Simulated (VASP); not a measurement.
# Al16ZnN16 (a cell with a defect) in VASP: notebook

Runs on Al16ZnN16 (a cell with a defect). Level: PBE. Tasks: relaxation of the atoms.

Everything below comes from runs of VASP 6.6.1. Logs are shortened: lines on timing, memory, paths and dates and some standing lists are left out, and cuts for length are marked.

**1. The cell of the first run**

The cell holds a defect, 33 atoms: a = 6.260 Å, b = 6.260 Å, c = 10.035 Å, α = 90.00°, β = 90.00°, γ = 120.00°.

**2. Relaxation of the atoms, PBE**

File INCAR:

```
PREC = Accurate ; ENCUT = 520
EDIFF = 1E-7 ; ISMEAR = 0
SIGMA = 0.01 ; LREAL = Auto
LASPH = True ; NELM = 80
ALGO = Normal ; ISIF = 2
LWAVE = False ; LCHARG = False
GGA = PE ; IBRION = 2
NSW = 100 ; EDIFFG = -0.03
```

File KPOINTS:

```
Automatic mesh
0
Gamma
  1 1 1
  0.25 0.25 0.25
```

File POSCAR:

```
Al16ZnN16
1.0
    6.2595139100      0.0000000600      0.0000000000
   -3.1297570100      5.4208980300      0.0000000000
    0.0000000000      0.0000000000     10.0348065900
Al N Zn
16 16 1
Direct
    0.3333333300      0.1666666700      0.2496176900
    0.1666666700      0.3333333300      0.4996176900
    0.3333333300      0.1666666700      0.7496176900
    0.1666666700      0.3333333300      0.9996176900
    0.3333333300      0.6666666700      0.2496176900
    0.1666666700      0.8333333300      0.4996176900
    0.3333333300      0.6666666700      0.7496176900
    0.1666666700      0.8333333300      0.9996176900
    0.8333333300      0.1666666700      0.2496176900
    0.6666666700      0.3333333300      0.4996176900
    0.8333333300      0.1666666700      0.7496176900
    0.6666666700      0.3333333300      0.9996176900
    0.8333333300      0.6666666700      0.2496176900
    0.6666666700      0.8333333300      0.4996176900
    0.8333333300      0.6666666700      0.7496176900
    0.6666666700      0.8333333300      0.9996176900
    0.3333333300      0.1666666700      0.4403823100
    0.1666666700      0.3333333300      0.1903823100
    0.3333333300      0.1666666700      0.9403823100
    0.1666666700      0.3333333300      0.6903823100
    0.3333333300      0.6666666700      0.4403823100
    0.1666666700      0.8333333300      0.1903823100
    0.3333333300      0.6666666700      0.9403823100
    0.1666666700      0.8333333300      0.6903823100
    0.8333333300      0.1666666700      0.4403823100
    0.6666666700      0.3333333300      0.1903823100
    0.8333333300      0.1666666700      0.9403823100
    0.6666666700      0.3333333300      0.6903823100
    0.8333333300      0.6666666700      0.4403823100
    0.6666666700      0.8333333300      0.1903823100
    0.8333333300      0.6666666700      0.9403823100
    0.6666666700      0.8333333300      0.6903823100
    0.0000000000      0.0000000000      0.3450000000
```

Potentials or basis: VASP PAW PBE potentials, release 64 (Al, N, Zn).

Run with:

```bash
> cat potpaw_PBE.64/Al/POTCAR potpaw_PBE.64/N/POTCAR potpaw_PBE.64/Zn/POTCAR > POTCAR
> mpirun -np 1 vasp_std > vasp.out
```

OUTCAR:

```text
PREC = Accurate
   ENCUT = 520
   EDIFF = 1E-7
   ISMEAR = 0
   LREAL = Auto
   LASPH = True
   NELM = 80
   ISIF = 2
   GGA = PE
   IBRION = 2
   NSW = 100
   EDIFFG = -0.03

 ion  position               nearest neighbor table
   1  0.333  0.167  0.250-  18 1.90  26 1.90  22 1.90  17 1.91  33 2.04   4 3.09   2 3.09  12 3.09
                            10 3.09   8 3.09   6 3.09  13 3.13  13 3.13   9 3.13   9 3.13   5 3.13
   2  0.167  0.333  0.500-  17 1.90  25 1.90  21 1.90  20 1.91  33 2.38   3 3.09   1 3.09  11 3.09
                             9 3.09   7 3.09   5 3.09  14 3.13  14 3.13  10 3.13  10 3.13   6 3.13
   3  0.333  0.167  0.750-  20 1.90  28 1.90  24 1.90  19 1.91   2 3.09   4 3.09  10 3.09  12 3.09
                             6 3.09   8 3.09  15 3.13  15 3.13  11 3.13  11 3.13   7 3.13   7 3.13
   4  0.167  0.333  1.000-  19 1.90  27 1.90  23 1.90  18 1.91   1 3.09   3 3.09   9 3.09  11 3.09
                             5 3.09   7 3.09  16 3.13  16 3.13  12 3.13  12 3.13   8 3.13   8 3.13
   5  0.333  0.667  0.250-  22 1.90  30 1.90  18 1.90  21 1.91   6 3.09   8 3.09  14 3.09  16 3.09
                             2 3.09   4 3.09   9 3.13   9 3.13  13 3.13  13 3.13   1 3.13   1 3.13
   6  0.167  0.833  0.500-  21 1.90  29 1.90  17 1.90  24 1.91  33 2.38   7 3.09   5 3.09  15 3.09
                            13 3.09   3 3.09   1 3.09  10 3.13  10 3.13  14 3.13  14 3.13   2 3.13
   7  0.333  0.667  0.750-  24 1.90  32 1.90  20 1.90  23 1.91   6 3.09   8 3.09  14 3.09  16 3.09
                             2 3.09   4 3.09  11 3.13  11 3.13  15 3.13  15 3.13   3 3.13   3 3.13
   8  0.167  0.833  1.000-  23 1.90  31 1.90  19 1.90  22 1.91   5 3.09   7 3.09  13 3.09  15 3.09
                             1 3.09   3 3.09  12 3.13  12 3.13  16 3.13  16 3.13   4 3.13   4 3.13
   9  0.833  0.167  0.250-  26 1.90  18 1.90  30 1.90  25 1.91  33 2.04  12 3.09  10 3.09   4 3.09
[... 17 lines left out ...]
  19  0.333  0.167  0.940-   4 1.90  12 1.90   8 1.90   3 1.91
  20  0.167  0.333  0.690-   3 1.90  11 1.90   7 1.90   2 1.91
  21  0.333  0.667  0.440-   6 1.90  14 1.90   2 1.90   5 1.91
  22  0.167  0.833  0.190-   5 1.90  13 1.90   1 1.90   8 1.91  33 2.38
  23  0.333  0.667  0.940-   8 1.90  16 1.90   4 1.90   7 1.91
  24  0.167  0.833  0.690-   7 1.90  15 1.90   3 1.90   6 1.91
  25  0.833  0.167  0.440-  10 1.90   2 1.90  14 1.90   9 1.91  33 2.04
  26  0.667  0.333  0.190-   9 1.90   1 1.90  13 1.90  12 1.91
  27  0.833  0.167  0.940-  12 1.90   4 1.90  16 1.90  11 1.91
  28  0.667  0.333  0.690-  11 1.90   3 1.90  15 1.90  10 1.91
  29  0.833  0.667  0.440-  14 1.90   6 1.90  10 1.90  13 1.91  33 2.04
  30  0.667  0.833  0.190-  13 1.90   5 1.90   9 1.90  16 1.91  33 2.38
  31  0.833  0.667  0.940-  16 1.90   8 1.90  12 1.90  15 1.91
  32  0.667  0.833  0.690-  15 1.90   7 1.90  11 1.90  14 1.91
  33  0.000  0.000  0.345-   1 2.04  17 2.04  13 2.04  29 2.04  25 2.04   9 2.04  14 2.38  30 2.38
                            18 2.38   2 2.38  22 2.38   6 2.38

  LATTYP: Found a hexagonal cell.
 ALAT       =     6.2595139100
 C/A-ratio  =     1.6031287308

  Lattice vectors:

 A1 = (   6.2595139100,   0.0000000600,   0.0000000000)
 A2 = (  -3.1297570100,   5.4208980300,   0.0000000000)
 A3 = (   0.0000000000,   0.0000000000,  10.0348065900)

Analysis of symmetry for initial positions (statically):
=====================================================================
 Subroutine PRICEL returns:
 Original cell was already a primitive cell.

 Routine SETGRP: Setting up the symmetry group for a
 hexagonal supercell.

 Subroutine GETGRP returns: Found  6 space group operations
 (whereof  6 operations were pure point group operations)
 out of a pool of 24 trial point group operations.

The static configuration has the point symmetry C_3v.

Analysis of symmetry for dynamics (positions and initial velocities):
=====================================================================
 Subroutine PRICEL returns:
 Original cell was already a primitive cell.

 Routine SETGRP: Setting up the symmetry group for a
 hexagonal supercell.

 Subroutine GETGRP returns: Found  6 space group operations
 (whereof  6 operations were pure point group operations)
 out of a pool of 24 trial point group operations.

The dynamic configuration has the point symmetry C_3v.

 Subroutine INISYM returns: Found  6 space group operations
 (whereof  6 operations are pure point group operations),
 and found     1 'primitive' translations

----------------------------------------------------------------------------------------

                                     Primitive cell

  volume of cell :     340.5029

  direct lattice vectors                    reciprocal lattice vectors
     6.259513910  0.000000060  0.000000000     0.159756813  0.092235641  0.000000000
    -3.129757010  5.420898030  0.000000000    -0.000000002  0.184471279  0.000000000
[... 140 lines left out ...]
   IALGO  =     38    algorithm
   IMIX   =      4    mixing-type and parameters
     AMIX     =   0.40;   BMIX     =  1.00
     AMIX_MAG =   1.60;   BMIX_MAG =  1.00
  volume/ion in A,a.u.               =      10.32        69.63
  Fermi-wavevector in a.u.,A,eV,Ry     =   1.217336  2.300432 20.162576  1.481908
  Thomas-Fermi vector in A             =   2.352660
   LORBIT       =      0    0 simple, 1 ext, 2 COOP (PROOUT), +10 PAW based schemes
   GGA     = PE    functional components
   LHFCALC =     F    Hartree Fock is set to
   AEXX    =    0.0000 exact exchange contribution
   IVDW    =     0    specifies the selected vdW correction
   LEPSILON=     F    determine dielectric tensor
   LRPA    =     F    only Hartree local field effects (RPA)
 conjugate gradient relaxation of ions
 non-spin polarized calculation
 Gauss-broadening in eV      SIGMA  =   0.01
  energy-cutoff  :      520.00
  volume of cell :      340.50
 maximum number of plane-waves:      9148
 NGX is ok and might be reduce to    48
   NGX = 23   NGY = 23   NGZ = 37

--------------------------------------- Ionic step        1  -------------------------------------------

 number of electron     139.9999973 magnetization

 Free energy of the ion-electron system (eV)
  ---------------------------------------------------
  ext. energy  EPLUGINS =         0.00000000
  ---------------------------------------------------
  free energy    TOTEN  =      -230.16693732 eV

  energy without entropy =     -230.16693732  energy(sigma->0) =     -230.16693732

------------------------ aborting loop because EDIFF is reached ----------------------------------------

  FORCE on cell =-STRESS in cart. coord.  units (eV):
  Direction    XX          YY          ZZ          XY          YZ          ZX
  --------------------------------------------------------------------------------------
  -------------------------------------------------------------------------------------
  Total       22.1900878     22.1900878     32.1990957     -0.0000000      0.0000000     -0.0000000
  in kB      104.4115993    104.4115992    151.5072454     -0.0000001      0.0000000     -0.0000000
  external PRESSURE =     120.1101479 kB  Pullay stress =       0.0000000 kB
[... 121 lines left out ...]
--------------------------------------- Ionic step        3  -------------------------------------------

 number of electron     139.9999986 magnetization

 E-fermi :  10.5787     XC(G=0): -11.0752

 val. band max:       10.5226331915   @ k =   0.2500   0.2500   0.2500
 cond. band min:      11.4952016164   @ k =   0.2500   0.2500   0.2500
 fundamental gap:      0.9725684249
 Fermi energy:        10.5786757513

 k-point     1 :       0.2500    0.2500    0.2500
  band No.  band energies     occupation
      1      -8.6970      2.00000
      2      -8.3067      2.00000
      3      -7.9803      2.00000
      4      -7.8977      2.00000
      5      -7.6866      2.00000
      6      -7.3854      2.00000
[... 74 lines left out ...]
     81      13.0195      0.00000
     82      13.1984      0.00000
 [bands above 82 left out]

------------------------ aborting loop because EDIFF is reached ----------------------------------------

  FORCE on cell =-STRESS in cart. coord.  units (eV):
  Direction    XX          YY          ZZ          XY          YZ          ZX
  --------------------------------------------------------------------------------------
  -------------------------------------------------------------------------------------
  Total       16.4122927     16.4122927     33.4548453     -0.0000000     -0.0000000     -0.0000000
  in kB       77.2251893     77.2251893    157.4159567     -0.0000000     -0.0000000     -0.0000000
  external PRESSURE =     103.9554451 kB  Pullay stress =       0.0000000 kB
[... 48 lines left out ...]
  FREE ENERGIE OF THE ION-ELECTRON SYSTEM (eV)
  ---------------------------------------------------
  free  energy   TOTEN  =      -232.0524312556 eV

  energy  without entropy=     -232.0524312556  energy(sigma->0) =     -232.05243126

[... ionic steps 4 to 17 ...]

--------------------------------------- Ionic step       18  -------------------------------------------

 number of electron     139.9999986 magnetization

------------------------ aborting loop because EDIFF is reached ----------------------------------------
[... 129 lines left out ...]
--------------------------------------- Ionic step       20  -------------------------------------------

 number of electron     139.9999986 magnetization

 Free energy of the ion-electron system (eV)
  ---------------------------------------------------
  ext. energy  EPLUGINS =         0.00000000
  ---------------------------------------------------
  free energy    TOTEN  =      -233.16431712 eV

  energy without entropy =     -233.16431712  energy(sigma->0) =     -233.16431712

 E-fermi :   9.5993     XC(G=0): -11.0617

 val. band max:        9.5475852850   @ k =   0.2500   0.2500   0.2500
 cond. band min:      11.6108385093   @ k =   0.2500   0.2500   0.2500
 fundamental gap:      2.0632532243
 Fermi energy:         9.5993035410

 k-point     1 :       0.2500    0.2500    0.2500
  band No.  band energies     occupation
      1      -8.6215      2.00000
      2      -8.0722      2.00000
      3      -8.0283      2.00000
      4      -7.9238      2.00000
      5      -7.5377      2.00000
      6      -7.4744      2.00000
[... 74 lines left out ...]
     81      13.1430      0.00000
     82      13.2159      0.00000
 [bands above 82 left out]

------------------------ aborting loop because EDIFF is reached ----------------------------------------

  FORCE on cell =-STRESS in cart. coord.  units (eV):
  Direction    XX          YY          ZZ          XY          YZ          ZX
  --------------------------------------------------------------------------------------
  -------------------------------------------------------------------------------------
  Total       14.0781575     14.0781575     40.9271885     -0.0000000     -0.0000000      0.0000000
  in kB       66.2423220     66.2423219    192.5757681     -0.0000000     -0.0000000      0.0000000
  external PRESSURE =     108.3534707 kB  Pullay stress =       0.0000000 kB
[... 48 lines left out ...]
  FREE ENERGIE OF THE ION-ELECTRON SYSTEM (eV)
  ---------------------------------------------------
  free  energy   TOTEN  =      -233.1643171179 eV

  energy  without entropy=     -233.1643171179  energy(sigma->0) =     -233.16431712

 reached required accuracy - stopping structural energy minimisation
```

It took 19 min on 1 thread of Intel Xeon Platinum 8488C (Sapphire Rapids), shared host; peak memory 0.48 GiB.

Results:

```yaml
Free_energy: -233.1643 eV
Energy_gained_by_relaxing: 90.8 meV/atom
Ionic_steps: 20
Pressure_after_relaxing: 10.8 GPa
Largest_force_after_relaxing: 0.017 eV/Å
Band_gap_on_the_k_mesh: 2.06 eV
```

Forces on the atoms (eV/Å):
```
Al   0.008  0.005 -0.004
Al   0.000 -0.015  0.008
Al   0.005  0.003 -0.003
Al   0.000 -0.001 -0.006
Al   0.000  0.000  0.008
Al  -0.013  0.007  0.008
Al   0.000  0.000  0.000
Al  -0.001  0.001 -0.006
Al  -0.008  0.005 -0.004
Al   0.000  0.000  0.002
Al  -0.005  0.003 -0.003
Al   0.000  0.000  0.002
Al   0.000 -0.009 -0.004
Al   0.013  0.007  0.008
Al   0.000 -0.005 -0.003
Al   0.001  0.001 -0.006
N   -0.004 -0.003  0.000
N    0.000  0.001 -0.002
N    0.002  0.001  0.006
N    0.000  0.003 -0.001
N    0.000  0.000 -0.007
N    0.001  0.000 -0.002
N    0.000  0.000 -0.007
N    0.003 -0.002 -0.001
N    0.004 -0.003  0.000
N    0.000  0.000 -0.001
N   -0.002  0.001  0.006
N    0.000  0.000  0.006
N    0.000  0.005  0.000
N   -0.001  0.000 -0.002
N    0.000 -0.003  0.006
N   -0.003 -0.002 -0.001
Zn   0.000  0.000  0.000
```

Stress tensor (GPa, compression positive):
```
 6.62  0.00  0.00
 0.00  6.62  0.00
 0.00  0.00 19.26
```

Step by step:
```tsv
step	energy change (eV)	largest force (eV/Å)	pressure (GPa)
1	0.0000	4.1831	12.01
2	-1.0978	5.7451	11.24
3	-1.8855	2.2061	10.40
4	-2.5561	1.5453	10.70
5	-2.5622	1.6105	10.75
6	-2.8698	0.5321	10.45
7	-2.8734	0.5575	10.45
8	-2.9430	0.3242	10.57
9	-2.9440	0.3368	10.59
10	-2.9806	0.1831	10.72
11	-2.9840	0.1873	10.78
12	-2.9930	0.1422	10.81
13	-2.9937	0.1087	10.80
14	-2.9960	0.0754	10.81
15	-2.9960	0.0771	10.81
16	-2.9969	0.0516	10.82
17	-2.9969	0.0542	10.82
18	-2.9973	0.0403	10.83
19	-2.9973	0.0355	10.83
20	-2.9974	0.0169	10.84
```

Final structure:
```cif
data_structure
_symmetry_space_group_name_H-M 'P 1'
_symmetry_Int_Tables_number 1
_cell_length_a 6.2595
_cell_length_b 6.2595
_cell_length_c 10.0348
_cell_angle_alpha 90.000
_cell_angle_beta 90.000
_cell_angle_gamma 120.000
_cell_volume 340.50
loop_
_atom_site_label
_atom_site_type_symbol
_atom_site_fract_x
_atom_site_fract_y
_atom_site_fract_z
_atom_site_occupancy
Al1 Al 0.32354 0.16177 0.23127 1
Al2 Al 0.17615 0.35230 0.51303 1
Al3 Al 0.33569 0.16785 0.75120 1
Al4 Al 0.16891 0.33783 0.99066 1
Al5 Al 0.33333 0.66667 0.24044 1
Al6 Al 0.17615 0.82385 0.51303 1
Al7 Al 0.33333 0.66667 0.75342 1
Al8 Al 0.16891 0.83109 0.99066 1
Al9 Al 0.83823 0.16177 0.23127 1
Al10 Al 0.66667 0.33333 0.50946 1
Al11 Al 0.83215 0.16785 0.75120 1
Al12 Al 0.66667 0.33333 0.99657 1
Al13 Al 0.83823 0.67646 0.23127 1
Al14 Al 0.64770 0.82385 0.51303 1
Al15 Al 0.83215 0.66431 0.75120 1
Al16 Al 0.66217 0.83109 0.99066 1
N1 N 0.34000 0.17000 0.45750 1
N2 N 0.17532 0.35064 0.17340 1
N3 N 0.33390 0.16695 0.93788 1
N4 N 0.16790 0.33579 0.69648 1
N5 N 0.33333 0.66667 0.43759 1
N6 N 0.17532 0.82468 0.17340 1
N7 N 0.33333 0.66667 0.93336 1
N8 N 0.16790 0.83210 0.69648 1
N9 N 0.83000 0.17000 0.45750 1
N10 N 0.66667 0.33333 0.18741 1
N11 N 0.83305 0.16695 0.93788 1
N12 N 0.66667 0.33333 0.69733 1
N13 N 0.83000 0.66000 0.45750 1
N14 N 0.64936 0.82468 0.17340 1
N15 N 0.83305 0.66610 0.93788 1
N16 N 0.66421 0.83210 0.69648 1
Zn1 Zn 0.00000 0.00000 0.37520 1
```

Caveat: the k points lie up to 1.16 Å⁻¹ apart.

**3. Relaxation of the atoms, PBE**

File INCAR:

```
SYSTEM = Al16ZnN16
  ALGO = Normal
  EDIFF = 1E-6
  EDIFFG = -0.03
  ENCUT = 520
  GGA = PE
  IBRION = 2
  ISIF = 2
  ISMEAR = 0
  LASPH = .TRUE.
  LCHARG = .FALSE.
  LREAL = Auto
  LWAVE = .FALSE.
  NELECT = 138.0
  NELM = 60
  NSW = 100
  PREC = Accurate
  SIGMA = 0.01
```

KPOINTS is that of step 2.

POSCAR is that of step 2.

Potentials or basis: VASP PAW PBE potentials, release 64 (Al, N, Zn).

Run with:

```bash
> cat potpaw_PBE.64/Al/POTCAR potpaw_PBE.64/N/POTCAR potpaw_PBE.64/Zn/POTCAR > POTCAR
> mpirun -np 1 vasp_std > vasp.out
```

Run time: 13 min. Hardware: 1 thread of Intel Xeon Platinum 8488C (Sapphire Rapids), shared host; peak memory 0.48 GiB.

The run converged. Its results:

| Quantity | Value |
| --- | --- |
| Free energy | -253.2458 eV |
| Energy gained by relaxing | 98.9 meV/atom |
| Ionic steps | 14 |
| Largest force after relaxing | 0.016 eV/Å |

Forces in eV/Å, atoms in the order of the input:
```
Al   0.010  0.006 -0.004
Al   0.000  0.004 -0.007
Al   0.006  0.004  0.005
Al   0.000 -0.003 -0.009
Al   0.000  0.000  0.000
Al   0.003 -0.002 -0.007
Al   0.000  0.000 -0.015
Al  -0.003  0.001 -0.009
Al  -0.010  0.006 -0.004
Al   0.000  0.000 -0.007
Al  -0.006  0.004  0.005
Al   0.000  0.000  0.001
Al   0.000 -0.012 -0.004
Al  -0.003 -0.002 -0.007
Al   0.000 -0.007  0.005
Al   0.003  0.001 -0.009
N   -0.001 -0.001  0.009
N    0.000  0.001 -0.005
N    0.001  0.001 -0.006
N    0.000  0.002  0.015
N    0.000  0.000  0.013
N    0.001 -0.001 -0.005
N    0.000  0.000  0.011
N    0.001 -0.001  0.015
N    0.001 -0.001  0.009
N    0.000  0.000  0.010
N   -0.001  0.001 -0.006
N    0.000  0.000 -0.016
N    0.000  0.001  0.009
N   -0.001 -0.001 -0.005
N    0.000 -0.002 -0.006
N   -0.001 -0.001  0.015
Zn   0.000  0.000  0.010
```

Step by step:
```
step  energy change (eV)  largest force (eV/Å)  pressure (GPa)
   1              0.0000                7.5316           -1.65
   2              2.7054               14.6333            1.50
   3             -2.7248                2.0577           -2.99
   4             -3.0661                1.0599           -3.26
   5             -3.0677                1.1240           -3.25
   6             -3.2273                0.5400           -3.49
   7             -3.2290                0.5537           -3.49
   8             -3.2566                0.2452           -3.46
   9             -3.2580                0.1869           -3.47
  10             -3.2634                0.0977           -3.45
  11             -3.2636                0.0801           -3.46
  12             -3.2646                0.0487           -3.44
  13             -3.2646                0.0441           -3.44
  14             -3.2649                0.0165           -3.44
```

Final structure:
```
Al N Zn
1.0
     6.25951    0.00000    0.00000
    -3.12976    5.42090    0.00000
     0.00000    0.00000   10.03481
Al N Zn
16 16 1
Cartesian
  1.6566 0.9564 2.3324
  0.0000 1.9067 5.1368
  1.5633 0.9026 7.5477
  0.0000 1.8052 10.0085
  0.0000 3.6139 2.5189
  -1.4785 4.4676 5.1368
  0.0000 3.6139 7.6066
  -1.5664 4.5183 10.0085
  4.6029 0.9564 2.3324
  3.1298 1.8070 5.0430
  4.6962 0.9026 7.5477
  3.1298 1.8070 9.9008
  3.1298 3.5080 2.3324
  1.4785 4.4676 5.1368
  3.1298 3.6158 7.5477
  1.5664 4.5183 10.0085
  1.5745 0.9090 4.3954
  0.0000 1.7959 1.9154
  1.5564 0.8986 9.4397
  0.0000 1.8175 6.9721
  0.0000 3.6139 4.4160
  -1.5745 4.5230 1.9154
  0.0000 3.6139 9.4812
  -1.5557 4.5121 6.9721
  4.6850 0.9090 4.3954
  3.1298 1.8070 1.7670
  4.7031 0.8986 9.4397
  3.1298 1.8070 6.9256
  3.1298 3.6029 4.3954
  1.5745 4.5230 1.9154
  3.1298 3.6237 9.4397
  1.5557 4.5121 6.9721
  0.0000 0.0000 3.6217
```

Levels at points of the mesh, in eV from the Fermi level:
| k point | band 66 | band 67 | band 68 | band 69 | band 70 | band 71 | band 72 | band 73 |
| --- | --- | --- | --- | --- | --- | --- | --- | --- |
| (0.25, 0.25, 0.25) | -0.40 | -0.34 | -0.27 | -0.06 | 4.72 | 5.68 | 6.00 | 6.10 |

Caveat: the k points lie up to 1.16 Å⁻¹ apart; the cell carries a net charge on a neutralising background, which shifts energy and pressure; the cell is charged against a uniform background, so pressure and absolute levels hang on convention.
